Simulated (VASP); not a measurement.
# Si (Cmcm) in VASP: notebook

Si is run at these levels: LDA; tasks: single point.

Program: VASP 6.6.1. These are calculated values, not measurements. Logs are shortened: lines on timing, memory, paths and dates and some standing lists are left out, and cuts for length are marked.

## Step 1: The cell of the first run

Symmetry: Cmcm, No. 63, orthorhombic system. The conventional cell has a = 3.612 Å, b = 6.914 Å, c = 6.289 Å, α = 90.00°, β = 90.00°, γ = 90.00°. Within 3.0 Å of Si (site symmetry m) lie 4 Si at 2.28 to 2.44 Å.

## Step 2: Single point, LDA (strain -0.0500 x Voigt [1, -1, 0, 0, 0, 0])

Input file INCAR:

```
ALGO = Normal
EDIFF = 1E-6
ENCUT = 520
ISIF = 2
ISMEAR = 0
LASPH = True
LCHARG = False
LREAL = False
LWAVE = False
NBANDS = 16
NELM = 100
PREC = Accurate
SIGMA = 0.03
```

Input file KPOINTS:

```
k-points
0
Gamma
  12 12 6
```

Input file POSCAR:

```
Si
1.0
    3.6118767001      0.0000000000      0.0000000000
   -1.8059383500      3.4572377121      0.0000000000
    0.0000000000      0.0000000000      6.2891202194
Si
4
Direct
    0.3333333333      0.6666666667      0.0630332926
    0.6666666667      0.3333333333      0.5630332926
    0.3333333333      0.6666666667      0.4369667074
    0.6666666667      0.3333333333      0.9369667074
```

Potentials or basis: VASP PAW LDA potentials, release 64 (Si).

Started as:

```sh
> cat potpaw_LDA.64/Si/POTCAR > POTCAR
> mpirun -np 1 vasp_std > vasp.out
```

OUTCAR:

```text
EDIFF = 1E-6
   ENCUT = 520
   ISIF = 2
   ISMEAR = 0
   LASPH = True
   LREAL = False
   NELM = 100
   PREC = Accurate

 ion  position               nearest neighbor table
   1  0.333  0.667  0.063-   4 2.28   4 2.28   3 2.35   4 2.44
   2  0.667  0.333  0.563-   3 2.28   3 2.28   4 2.35   3 2.44
   3  0.333  0.667  0.437-   2 2.28   2 2.28   1 2.35   2 2.44
   4  0.667  0.333  0.937-   1 2.28   1 2.28   2 2.35   1 2.44

  LATTYP: Found a base centered orthorhombic cell.
 ALAT       =     3.6118767001
 B/A-ratio  =     1.9143719452
 C/A-ratio  =     1.7412333647

  Lattice vectors:

 A1 = (   1.8059383500,  -3.4572377121,   0.0000000000)
 A2 = (   1.8059383501,   3.4572377121,   0.0000000000)
 A3 = (   0.0000000000,   0.0000000000,   6.2891202194)

Analysis of symmetry for initial positions (statically):
=====================================================================
 Subroutine PRICEL returns:
 Original cell was already a primitive cell.

 Routine SETGRP: Setting up the symmetry group for a
 base centered orthorhombic supercell.

 Subroutine GETGRP returns: Found  8 space group operations
 (whereof  4 operations were pure point group operations)
 out of a pool of  8 trial point group operations.

The static configuration has the point symmetry C_2h.
 The point group associated with its full space group is D_2h.

Analysis of symmetry for dynamics (positions and initial velocities):
=====================================================================
 Subroutine PRICEL returns:
 Original cell was already a primitive cell.

 Routine SETGRP: Setting up the symmetry group for a
 base centered orthorhombic supercell.

 Subroutine GETGRP returns: Found  8 space group operations
 (whereof  4 operations were pure point group operations)
 out of a pool of  8 trial point group operations.

The dynamic configuration has the point symmetry C_2h.
 The point group associated with its full space group is D_2h.

 Subroutine INISYM returns: Found  8 space group operations
 (whereof  4 operations are pure point group operations),
 and found     1 'primitive' translations

----------------------------------------------------------------------------------------

                                     Primitive cell

  volume of cell :      78.5330

  direct lattice vectors                    reciprocal lattice vectors
     3.611876700  0.000000000  0.000000000     0.276864379  0.144624131  0.000000000
    -1.805938350  3.457237712  0.000000000     0.000000000  0.289248262  0.000000000
[... 94 lines left out ...]
   NFREE  =      0    steps in history (QN), initial steepest desc. (CG)
   ISIF   =      2    stress and relaxation
   ISYM   =      2    0-nonsym 1-usesym 2-fastsym
   POTIM  = 0.5000    time-step for ionic-motion
   TEBEG  =    0.0;   TEEND  =   0.0 temperature during run
   PSTRESS=    0.0 pullay stress
   NELECT =      16.0000    total number of electrons
   NUPDOWN=      -1.0000    fix difference up-down
   EMIN   =  10.00;   EMAX   =-10.00  energy-range for DOS
   EFERMI =   0.00;   METHOD = LEGACY
   ISMEAR =     0;   SIGMA  =   0.03  broadening in eV -4-tet -1-fermi 0-gaus
   EFERMI_NEDOS =   21; number of points for ismear=-14 and -15
   IALGO  =     38    algorithm
   IMIX   =      4    mixing-type and parameters
     AMIX     =   0.40;   BMIX     =  1.00
     AMIX_MAG =   1.60;   BMIX_MAG =  1.00
  volume/ion in A,a.u.               =      19.63       132.49
  Fermi-wavevector in a.u.,A,eV,Ry     =   0.963306  1.820384 12.625634  0.927958
  Thomas-Fermi vector in A             =   2.092840
   LORBIT       =      0    0 simple, 1 ext, 2 COOP (PROOUT), +10 PAW based schemes
   GGA     = CA    functional components
   LHFCALC =     F    Hartree Fock is set to
   AEXX    =    0.0000 exact exchange contribution
   IVDW    =     0    specifies the selected vdW correction
   LEPSILON=     F    determine dielectric tensor
   LRPA    =     F    only Hartree local field effects (RPA)
 non-spin polarized calculation
 Gauss-broadening in eV      SIGMA  =   0.03
  energy-cutoff  :      520.00
  volume of cell :       78.53
 maximum number of plane-waves:      2135
   NGX = 13   NGY = 15   NGZ = 23

 number of electron      15.9999999 magnetization

 Free energy of the ion-electron system (eV)
  ---------------------------------------------------
  ext. energy  EPLUGINS =         0.00000000
  ---------------------------------------------------
  free energy    TOTEN  =       -23.58356351 eV

  energy without entropy =      -23.58341682  energy(sigma->0) =      -23.58349017

 E-fermi :   6.2946     XC(G=0):  -9.6775

 val. band max:        6.2372422866   @ k =   0.0000   0.0833   0.1667
 cond. band min:       6.2954180762   @ k =   0.5000  -0.0000   0.1667
 fundamental gap:      0.0581757897
 Fermi energy:         6.2946489957

 k-point     1 :       0.0000    0.0000    0.0000
  band No.  band energies     occupation
      1      -6.1518      2.00000
      2      -3.8177      2.00000
      3      -1.1479      2.00000
      4       4.3802      2.00000
      5       5.0104      2.00000
      6       5.8581      2.00000
[... 433 lines left out ...]
      3      -0.9877      2.00000
      4       0.0707      2.00000
      5       1.3239      2.00000
      6       2.2244      2.00000
[... 8 lines left out ...]
     15      12.3659      0.00000
     16      13.1272      0.00000

 [... further k-points ...]

------------------------ aborting loop because EDIFF is reached ----------------------------------------

  FORCE on cell =-STRESS in cart. coord.  units (eV):
  Direction    XX          YY          ZZ          XY          YZ          ZX
  --------------------------------------------------------------------------------------
  -------------------------------------------------------------------------------------
  Total        4.8147878     -3.6428755      0.0237302     -0.0000000      0.0000000      0.0000000
  in kB       98.2280850    -74.3195124      0.4841278     -0.0000000      0.0000000      0.0000000
  external PRESSURE =       8.1309001 kB  Pullay stress =       0.0000000 kB

 VOLUME and BASIS-vectors are now :
 -----------------------------------------------------------------------------
  energy-cutoff  :      520.00
  volume of cell :       78.53
      direct lattice vectors                 reciprocal lattice vectors
     3.611876700  0.000000000  0.000000000     0.276864379  0.144624131  0.000000000
    -1.805938350  3.457237712  0.000000000     0.000000000  0.289248262  0.000000000
     0.000000000  0.000000000  6.289120219     0.000000000  0.000000000  0.159004752

 POSITION                                       TOTAL-FORCE (eV/Angst)
 -----------------------------------------------------------------------------------
     -0.00000      2.30483      0.39642         0.000000      0.730528      0.083713
      1.80594      1.15241      3.54098        -0.000000     -0.730528      0.083713
     -0.00000      2.30483      2.74814         0.000000      0.730528     -0.083713
      1.80594      1.15241      5.89270        -0.000000     -0.730528     -0.083713
 -----------------------------------------------------------------------------------
    total drift:                               -0.000000      0.000000     -0.000000

  FREE ENERGIE OF THE ION-ELECTRON SYSTEM (eV)
  ---------------------------------------------------
  free  energy   TOTEN  =       -23.5835635125 eV

  energy  without entropy=      -23.5834168188  energy(sigma->0) =      -23.58349017
```

stdout:

```text
POSCAR found type information on POSCAR Si
 POSCAR found :  1 types and       4 ions
 scaLAPACK will be used
 LDA part: xc-table for (Slater(with rela. corr.)+CA(PZ))
 , standard interpolation
 POSCAR, INCAR and KPOINTS ok, starting setup
 FFT: planning ... GRIDC
 FFT: planning ... GRID_SOFT
 FFT: planning ... GRID
 WAVECAR not read
 entering main loop
```

Wall time 2 min (1 thread of Intel Xeon Platinum 8259CL at 2.50GHz (Skylake/Cascade Lake), shared host); peak memory 0.26 GiB.

Results:

```yaml
Free_energy: -23.5836 eV
Pressure: 0.8 GPa
Largest_force: 0.735 eV/Å
Band_gap_on_the_k_mesh: zero (band 8 reaches 6.51 eV, above the bottom of band 9 at 6.20 eV)
```

Forces in eV/Å, atoms in the order of the input:
```
Si   0.000  0.731  0.084
Si   0.000 -0.731  0.084
Si   0.000  0.731 -0.084
Si   0.000 -0.731 -0.084
```

Caveat: the cell differs from its parent crystal (strain -0.0500 x Voigt [1, -1, 0, 0, 0, 0]).

## Step 3: Single point, LDA (strain +0.0500 x Voigt [1, -1, 0, 0, 0, 0])

Input file INCAR:

```
SYSTEM = Si
  ALGO = Normal
  EDIFF = 1E-7
  ENCUT = 520
  ISIF = 2
  ISMEAR = 0
  LASPH = .TRUE.
  LCHARG = .FALSE.
  LREAL = .FALSE.
  LWAVE = .FALSE.
  NBANDS = 16
  NELM = 100
  PREC = Accurate
  SIGMA = 0.03
```

Input file KPOINTS:

```
k-points
0
G
  12 12 6
  0 0 0
```

Edit POSCAR of step 2 so:

```diff
@@ -2,4 +2,4 @@
 1.0
-    3.6118767001      0.0000000000      0.0000000000
-   -1.8059383500      3.4572377121      0.0000000000
+    3.9920742474      0.0000000000      0.0000000000
+   -1.9960371237      3.1279769776      0.0000000000
     0.0000000000      0.0000000000      6.2891202194
```

Potentials or basis: VASP PAW LDA potentials, release 64 (Si).

Started as:

```sh
> cat potpaw_LDA.64/Si/POTCAR > POTCAR
> mpirun -np 1 vasp_std > vasp.out
```

Run time: 3.2 min. Hardware: 1 thread of Intel Xeon Platinum 8259CL at 2.50GHz (Skylake/Cascade Lake), shared host; peak memory 0.26 GiB.

Results (log left out):

* Free energy: -23.5777 eV
* Pressure: 0.8 GPa
* Largest force: 1.034 eV/Å
* Band gap on the k mesh: zero (band 8 reaches 6.37 eV, above the bottom of band 9 at 5.88 eV)

Forces on the atoms (eV/Å):
```
Si   0.000 -1.028  0.110
Si   0.000  1.028  0.110
Si   0.000 -1.028 -0.110
Si   0.000  1.028 -0.110
```

Stress tensor (GPa, compression positive):
```
-7.81  0.00  0.00
 0.00 10.28  0.00
 0.00  0.00  0.04
```

Levels at points of the mesh, in eV from the Fermi level:
| k point | band 4 | band 5 | band 6 | band 7 | band 8 | band 9 | band 10 | band 11 | band 12 | band 13 |
| --- | --- | --- | --- | --- | --- | --- | --- | --- | --- | --- |
| (0.00, 0.00, 0.00) | -1.56 | -1.28 | -0.22 | 0.03 | 0.27 | 0.82 | 1.61 | 2.40 | 2.99 | 3.26 |
| (0.50, 0.00, 0.00) | -5.82 | -4.75 | -3.06 | -2.53 | -1.00 | 0.78 | 2.86 | 3.04 | 3.47 | 4.32 |
| (0.00, 0.50, 0.00) | -6.14 | -4.47 | -3.57 | -3.00 | -1.87 | -0.21 | 1.64 | 2.63 | 2.87 | 5.01 |
| (0.00, 0.00, 0.50) | -4.21 | -0.95 | -0.95 | -0.65 | -0.65 | 1.66 | 1.66 | 2.55 | 2.55 | 3.95 |
| (0.50, 0.00, 0.50) | -7.19 | -2.49 | -2.49 | -1.95 | -1.95 | 1.20 | 1.20 | 1.75 | 1.75 | 5.94 |
| (0.00, 0.50, 0.50) | -7.32 | -2.91 | -2.91 | -2.28 | -2.28 | 0.35 | 0.35 | 1.75 | 1.75 | 5.28 |

Caveat: the cell differs from its parent crystal (strain +0.0500 x Voigt [1, -1, 0, 0, 0, 0]); forces of over 1 eV/Å act on the atoms, so gaps and moduli don't describe the material at rest.
